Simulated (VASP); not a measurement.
# Os3Au (P-6m2) in VASP: notebook

Runs on Os3Au. Level: PBEsol. Tasks: single point.

All numbers are computed with VASP 6.6.1; they aren't measurements. Logs are shortened: lines on timing, memory, paths and dates and some standing lists are left out, and cuts for length are marked.

## 1. The cell of the first run

Symmetry: P-6m2, No. 187, hexagonal system. The conventional cell has a = 2.620 Å, b = 2.620 Å, c = 8.278 Å, α = 90.00°, β = 90.00°, γ = 120.00°. Within 3.5 Å of Au (site symmetry -6m2) lie 6 Au at 2.62 Å and 6 Os at 2.73 Å. Os (site symmetry -6m2) has 12 Os at 2.41 to 2.62 Å within 3.2 Å. Os (site symmetry 3m) has 9 Os at 2.41 to 2.62 Å and 3 Au at 2.73 Å within 3.2 Å.

## 2. Single point, PBEsol (Ta replaced by Au, lengths x 0.966, strained)

File INCAR:

```
  PREC = Accurate
  ENCUT = 520
  EDIFF = 1E-7
  ISMEAR = 0
  SIGMA = 0.1
  LREAL = False
  LASPH = True
  NELM = 80
  ALGO = Fast
  ISIF = 2
  LWAVE = False
  LCHARG = True
  GGA = PS
  LELF = True
  LVHAR = True
  NBANDS = 26
```

File KPOINTS:

```
regular mesh
0
Gamma
  9 9 2
```

File POSCAR:

```
Os3Au
1.0
    2.6201147155      0.0000000000      0.0000000000
   -1.3100573578      2.2690859045      0.0000000000
    0.0000000000      0.0000000000      8.2775084167
Au Os
1 3
Direct
    0.6666666700      0.3333333300      0.0000000000
    0.6666666700      0.3333333300      0.5000000000
    0.3333333300      0.6666666700      0.2741238381
    0.3333333300      0.6666666700      0.7258761619
```

Potentials or basis: VASP PAW PBE potentials, release 64 (Au, Os).

Run with:

```
> cat potpaw_PBE.64/Au/POTCAR potpaw_PBE.64/Os/POTCAR > POTCAR
> mpirun -np 1 vasp_std > vasp.out
```

OUTCAR:

```text
PREC = Accurate
   ENCUT = 520
   EDIFF = 1E-7
   ISMEAR = 0
   LREAL = False
   LASPH = True
   NELM = 80
   ISIF = 2
   GGA = PS

 ion  position               nearest neighbor table
   1  0.667  0.333  0.000-   3 2.73   4 2.73   3 2.73   4 2.73   3 2.73   4 2.73
   2  0.667  0.333  0.500-   3 2.41   4 2.41   3 2.41   4 2.41   3 2.41   4 2.41
   3  0.333  0.667  0.274-   2 2.41   2 2.41   2 2.41   1 2.73   1 2.73   1 2.73
   4  0.333  0.667  0.726-   2 2.41   2 2.41   2 2.41   1 2.73   1 2.73   1 2.73

  LATTYP: Found a hexagonal cell.
 ALAT       =     2.6201147155
 C/A-ratio  =     3.1592160327

  Lattice vectors:

 A1 = (   2.6201147155,   0.0000000000,   0.0000000000)
 A2 = (  -1.3100573578,   2.2690859045,   0.0000000000)
 A3 = (   0.0000000000,   0.0000000000,   8.2775084167)

Analysis of symmetry for initial positions (statically):
=====================================================================
 Subroutine PRICEL returns:
 Original cell was already a primitive cell.

 Routine SETGRP: Setting up the symmetry group for a
 hexagonal supercell.

 Subroutine GETGRP returns: Found 12 space group operations
 (whereof 12 operations were pure point group operations)
 out of a pool of 24 trial point group operations.

The static configuration has the point symmetry D_3h.

Analysis of symmetry for dynamics (positions and initial velocities):
=====================================================================
 Subroutine PRICEL returns:
 Original cell was already a primitive cell.

 Routine SETGRP: Setting up the symmetry group for a
 hexagonal supercell.

 Subroutine GETGRP returns: Found 12 space group operations
 (whereof 12 operations were pure point group operations)
 out of a pool of 24 trial point group operations.

The dynamic configuration has the point symmetry D_3h.

 Subroutine INISYM returns: Found 12 space group operations
 (whereof 12 operations are pure point group operations),
 and found     1 'primitive' translations

----------------------------------------------------------------------------------------

                                     Primitive cell

  volume of cell :      49.2120

  direct lattice vectors                    reciprocal lattice vectors
     2.620114716  0.000000000  0.000000000     0.381662678  0.220353050  0.000000000
    -1.310057358  2.269085904  0.000000000     0.000000000  0.440706100  0.000000000
     0.000000000  0.000000000  8.277508417     0.000000000  0.000000000  0.120809300

  length of vectors
     2.620114716  2.620114716  8.277508417     0.440706100  0.440706100  0.120809300

  position of ions in fractional coordinates (direct lattice)
     0.666666670  0.333333330  0.000000000
     0.666666670  0.333333330  0.500000000
     0.333333330  0.666666670  0.274123838
     0.333333330  0.666666670  0.725876162

  ion indices of the primitive-cell ions
   primitive index   ion index
                 1           1
                 2           2
                 3           3
                 4           4

----------------------------------------------------------------------------------------

 KPOINTS: regular mesh

Automatic generation of k-mesh.
 Grid dimensions read from file:
 generate k-points for:    9    9    2

 Generating k-lattice:

  Cartesian coordinates                     Fractional coordinates (reciprocal lattice)
     0.042406964  0.024483672  0.000000000     0.111111111 -0.000000000  0.000000000
     0.000000000  0.048967344  0.000000000     0.000000000  0.111111111  0.000000000
     0.000000000  0.000000000  0.060404650     0.000000000  0.000000000  0.500000000

  Length of vectors
     0.048967344  0.048967344  0.060404650

  Shift w.r.t. Gamma in fractional coordinates (k-lattice)
     0.000000000  0.000000000  0.000000000

 Subroutine IBZKPT returns following result:
 ===========================================

 Found     24 irreducible k-points:

 Following reciprocal coordinates:
            Coordinates               Weight
  0.000000  0.000000  0.000000      1.000000
  0.111111 -0.000000  0.000000      6.000000
  0.222222 -0.000000  0.000000      6.000000
  0.333333 -0.000000  0.000000      6.000000
  0.444444 -0.000000  0.000000      6.000000
  0.111111  0.111111  0.000000      6.000000
[... 16 lines left out ...]
  0.333333  0.222222  0.500000     12.000000
  0.333333  0.333333  0.500000      2.000000
   k-points           NKPTS =     24   k-points in BZ     NKDIM =     24   number of bands    NBANDS=     26
   number of dos      NEDOS =    301   number of ions     NIONS =      4
   total plane-waves  NPLWV =  25600
   dimension x,y,z NGX =    20 NGY =   20 NGZ =   64
   dimension x,y,z NGXF=    40 NGYF=   40 NGZF=  128
   ions per type =               1   3
   NGX,Y,Z   is equivalent  to a cutoff of  12.69, 12.69, 12.85 a.u.
   NGXF,Y,Z  is equivalent  to a cutoff of  25.38, 25.38, 25.71 a.u.
 SYSTEM =  unknown system
   PREC   = accura    normal or accurate (medium, high low for compatibility)
   ISTART =      0    job   : 0-new  1-cont  2-samecut
   ICHARG =      2    charge: 1-file 2-atom 10-const
   ISPIN  =      1    spin polarized calculation?
   LNONCOLLINEAR =      F non collinear calculations
   LSORBIT =      F    spin-orbit coupling
   LASPH  =      T    aspherical Exc in radial PAW
   ENCUT  =  520.0 eV  38.22 Ry    6.18 a.u.   4.87  4.87 15.39*2*pi/ulx,y,z
   NELM   =     80;   NELMIN=  2; NELMDL= -5     # of ELM steps
   EDIFF  = 0.1E-06   stopping-criterion for ELM
   LREAL  =      F    real-space projection
   EDIFFG = 0.1E-05   stopping-criterion for IOM
   NSW    =      0    number of steps for IOM
   IBRION =     -1    ionic relax: 0-MD 1-quasi-New 2-CG
   NFREE  =      0    steps in history (QN), initial steepest desc. (CG)
   ISIF   =      2    stress and relaxation
   ISYM   =      2    0-nonsym 1-usesym 2-fastsym
   POTIM  = 0.5000    time-step for ionic-motion
   TEBEG  =    0.0;   TEEND  =   0.0 temperature during run
   PSTRESS=    0.0 pullay stress
   NELECT =      35.0000    total number of electrons
   NUPDOWN=      -1.0000    fix difference up-down
   EMIN   =  10.00;   EMAX   =-10.00  energy-range for DOS
   EFERMI =   0.00;   METHOD = LEGACY
   ISMEAR =     0;   SIGMA  =   0.10  broadening in eV -4-tet -1-fermi 0-gaus
   EFERMI_NEDOS =   21; number of points for ismear=-14 and -15
   IALGO  =     68    algorithm
   IMIX   =      4    mixing-type and parameters
     AMIX     =   0.40;   BMIX     =  1.00
     AMIX_MAG =   1.60;   BMIX_MAG =  1.00
  volume/ion in A,a.u.               =      12.30        83.02
  Fermi-wavevector in a.u.,A,eV,Ry     =   1.461304  2.761464 29.054006  2.135409
  Thomas-Fermi vector in A             =   2.577651
   LORBIT       =      0    0 simple, 1 ext, 2 COOP (PROOUT), +10 PAW based schemes
   GGA     = PS    functional components
   LHFCALC =     F    Hartree Fock is set to
   AEXX    =    0.0000 exact exchange contribution
   IVDW    =     0    specifies the selected vdW correction
   LEPSILON=     F    determine dielectric tensor
   LRPA    =     F    only Hartree local field effects (RPA)
 non-spin polarized calculation
 RMM-DIIS sequential band-by-band and
 Gauss-broadening in eV      SIGMA  =   0.10
  energy-cutoff  :      520.00
  volume of cell :       49.21
 maximum number of plane-waves:      1346
 NGX is ok and might be reduce to    20
   NGX =  9   NGY =  9   NGZ = 31

 number of electron      34.9999998 magnetization

 Free energy of the ion-electron system (eV)
  ---------------------------------------------------
  ext. energy  EPLUGINS =         0.00000000
  ---------------------------------------------------
  free energy    TOTEN  =       -36.80010641 eV

  energy without entropy =      -36.78609780  energy(sigma->0) =      -36.79310211

 E-fermi :  12.7875     XC(G=0): -14.8512

 val. band max:       12.6948088173   @ k =   0.1111   0.1111   0.0000
 cond. band min:      12.8010784981   @ k =   0.3333   0.2222   0.5000
 fundamental gap:      0.1062696808
 Fermi energy:        12.7874641459

 k-point     1 :       0.0000    0.0000    0.0000
  band No.  band energies     occupation
      1      -0.1306      2.00000
      2       1.9869      2.00000
      3       2.6406      2.00000
      4       2.9222      2.00000
      5       6.0809      2.00000
      6       6.3971      2.00000
[... 18 lines left out ...]
     25      20.2356      0.00000
     26      25.6233      0.00000

 k-point     2 :       0.1111   -0.0000    0.0000
  band No.  band energies     occupation
      1       0.4296      2.00000
      2       2.4960      2.00000
      3       3.1118      2.00000
      4       3.4025      2.00000
      5       5.7558      2.00000
      6       6.1395      2.00000
[... 18 lines left out ...]
     25      20.4903      0.00000
     26      26.7055      0.00000

 k-point     3 :       0.2222   -0.0000    0.0000
  band No.  band energies     occupation
      1       1.8508      2.00000
      2       3.4213      2.00000
      3       3.9437      2.00000
      4       3.9927      2.00000
      5       5.3261      2.00000
      6       5.9197      2.00000
[... 18 lines left out ...]
     25      20.8267      0.00000
     26      27.1392      0.00000

 k-point     4 :       0.3333   -0.0000    0.0000
  band No.  band energies     occupation
      1       2.9911      2.00000
      2       3.3397      2.00000
      3       3.5727      2.00000
      4       3.8656      2.00000
      5       4.9727      2.00000
      6       5.2508      2.00000
[... 18 lines left out ...]
     25      22.6845      0.00000
     26      23.4300      0.00000

 k-point     5 :       0.4444   -0.0000    0.0000
  band No.  band energies     occupation
      1       2.8258      2.00000
      2       3.0757      2.00000
      3       3.1599      2.00000
      4       3.8377      2.00000
      5       4.2047      2.00000
      6       5.1252      2.00000
[... 18 lines left out ...]
     25      20.7546      0.00000
     26      22.1984      0.00000

 k-point     6 :       0.1111    0.1111    0.0000
  band No.  band energies     occupation
      1       1.4491      2.00000
      2       3.3297      2.00000
      3       3.8808      2.00000
      4       4.0230      2.00000
      5       5.3205      2.00000
      6       5.6838      2.00000
[... 427 lines left out ...]
 k-point    21 :       0.4444    0.1111    0.5000
  band No.  band energies     occupation
      1       3.0407      2.00000
      2       3.0799      2.00000
      3       3.7678      2.00000
      4       3.8024      2.00000
      5       5.1607      2.00000
      6       6.0155      2.00000
[... 18 lines left out ...]
     25      20.4694      0.00000
     26      21.8473      0.00000

 k-point    22 :       0.2222    0.2222    0.5000
  band No.  band energies     occupation
      1       4.1587      2.00000
      2       4.1795      2.00000
      3       4.3452      2.00000
      4       4.4704      2.00000
      5       5.0738      2.00000
      6       5.3975      2.00000
[... 18 lines left out ...]
     25      21.4971      0.00000
     26      23.6949      0.00000

 k-point    23 :       0.3333    0.2222    0.5000
  band No.  band energies     occupation
      1       3.7965      2.00000
      2       3.9757      2.00000
      3       4.8250      2.00000
      4       4.9145      2.00000
      5       5.1431      2.00000
      6       5.3171      2.00000
[... 18 lines left out ...]
     25      21.9211      0.00000
     26      22.2677      0.00000

 k-point    24 :       0.3333    0.3333    0.5000
  band No.  band energies     occupation
      1       4.0935      2.00000
      2       4.8310      2.00000
      3       4.8448      2.00000
      4       5.1112      2.00000
      5       5.1283      2.00000
      6       5.5352      2.00000
[... 18 lines left out ...]
     25      20.5156      0.00000
     26      22.0339      0.00000

------------------------ aborting loop because EDIFF is reached ----------------------------------------

  FORCE on cell =-STRESS in cart. coord.  units (eV):
  Direction    XX          YY          ZZ          XY          YZ          ZX
  --------------------------------------------------------------------------------------
  -------------------------------------------------------------------------------------
  Total       28.9946830     28.9946830     40.6305532     -0.0000000      0.0000000     -0.0000000
  in kB      943.9697380    943.9697381   1322.7946884     -0.0000000      0.0000000     -0.0000000
  external PRESSURE =    1070.2447215 kB  Pullay stress =       0.0000000 kB

 VOLUME and BASIS-vectors are now :
 -----------------------------------------------------------------------------
  energy-cutoff  :      520.00
  volume of cell :       49.21
      direct lattice vectors                 reciprocal lattice vectors
     2.620114716  0.000000000  0.000000000     0.381662678  0.220353050  0.000000000
    -1.310057358  2.269085904  0.000000000     0.000000000  0.440706100  0.000000000
     0.000000000  0.000000000  8.277508417     0.000000000  0.000000000  0.120809300

 POSITION                                       TOTAL-FORCE (eV/Angst)
 -----------------------------------------------------------------------------------
      1.31006      0.75636      0.00000         0.000000      0.000000      0.000000
      1.31006      0.75636      4.13875        -0.000000      0.000000      0.000000
     -0.00000      1.51272      2.26906        -0.000000     -0.000000     -5.721926
     -0.00000      1.51272      6.00845        -0.000000     -0.000000      5.721926
 -----------------------------------------------------------------------------------
    total drift:                               -0.000002      0.000001     -0.000000

  FREE ENERGIE OF THE ION-ELECTRON SYSTEM (eV)
  ---------------------------------------------------
  free  energy   TOTEN  =       -36.8001064118 eV

  energy  without entropy=      -36.7860978024  energy(sigma->0) =      -36.79310211
```

It took 60 s on 1 thread of Oxide Virtual Turin-like, shared host; peak memory 0.14 GiB.

What came out:

| Quantity | Value |
| --- | --- |
| Free energy | -36.8001 eV |
| Pressure | 107.0 GPa |
| Largest force | 5.722 eV/Å |
| Band gap on the k mesh | zero (an odd number of electrons rules out a gap without spin polarisation) |

Forces on the atoms (eV/Å):
```
Au   0.000  0.000  0.000
Os   0.000  0.000  0.000
Os   0.000  0.000 -5.722
Os   0.000  0.000  5.722
```

Caveat: the k points lie up to 0.38 Å⁻¹ apart, too coarse for converged energies and pressures of a metal; the cell differs from its parent crystal (Ta replaced by Au, lengths x 0.966, strained); the PAW data sets were made with another functional, which shifts forces and pressure a little; spin-orbit coupling is left out, which moves the levels of the heavy elements.

## 3. Single point, PBEsol (Ta replaced by Au, lengths x 0.966, strained)

File INCAR:

```
  PREC = Accurate
  ENCUT = 520
  EDIFF = 1E-7
  ISMEAR = 0
  SIGMA = 0.1
  LREAL = F
  LASPH = T
  NELM = 80
  ALGO = Fast
  ISIF = 2
  LWAVE = F
  LCHARG = F
  GGA = PS
  NBANDS = 26
```

File KPOINTS:

```
regular mesh
0
Gamma
  18 18 6
```

POSCAR is that of step 2.

Potentials or basis: VASP PAW PBE potentials, release 64 (Au, Os).

Run with:

```
> cat potpaw_PBE.64/Au/POTCAR potpaw_PBE.64/Os/POTCAR > POTCAR
> mpirun -np 1 vasp_std > vasp.out
```

It took 4.8 min on 1 thread of Oxide Virtual Turin-like, shared host; peak memory 0.26 GiB.

The run converged. Its results:

| Quantity | Value |
| --- | --- |
| Free energy | -36.8252 eV |
| Pressure | 106.8 GPa |
| Largest force | 5.692 eV/Å |
| Band gap on the k mesh | zero (an odd number of electrons rules out a gap without spin polarisation) |

Forces in eV/Å, atoms in the order of the input:
```
Au   0.000  0.000  0.000
Os   0.000  0.000  0.000
Os   0.000  0.000 -5.692
Os   0.000  0.000  5.692
```

Stress tensor (GPa, compression positive):
```
 95.23   0.00   0.00
  0.00  95.23   0.00
  0.00   0.00 129.83
```

Levels at points of the mesh, in eV from the Fermi level:
```
           k point  band 14  band 15  band 16  band 17  band 18  band 19  band 20  band 21
(0.00, 0.00, 0.00)    -4.01    -3.20    -3.20    -2.93    -1.14    -1.14    -0.05     1.12
(0.50, 0.00, 0.00)    -1.68    -1.34    -0.57     1.24     1.89     2.48     3.05     3.24
(0.00, 0.00, 0.50)    -3.95    -2.92    -2.92    -2.77    -1.66    -1.50    -1.50     1.21
(0.50, 0.00, 0.50)    -1.05    -0.99    -0.56     1.17     1.93     1.98     3.05     3.09
```

Caveat: the cell differs from its parent crystal (Ta replaced by Au, lengths x 0.966, strained); the stress differs along the axes, from 95 to 130 GPa; the PAW data sets were made with another functional, which shifts forces and pressure a little; spin-orbit coupling is left out, which moves the levels of the heavy elements.

The gap in the log of VASP goes by the Fermi energy; the results here count the filled bands.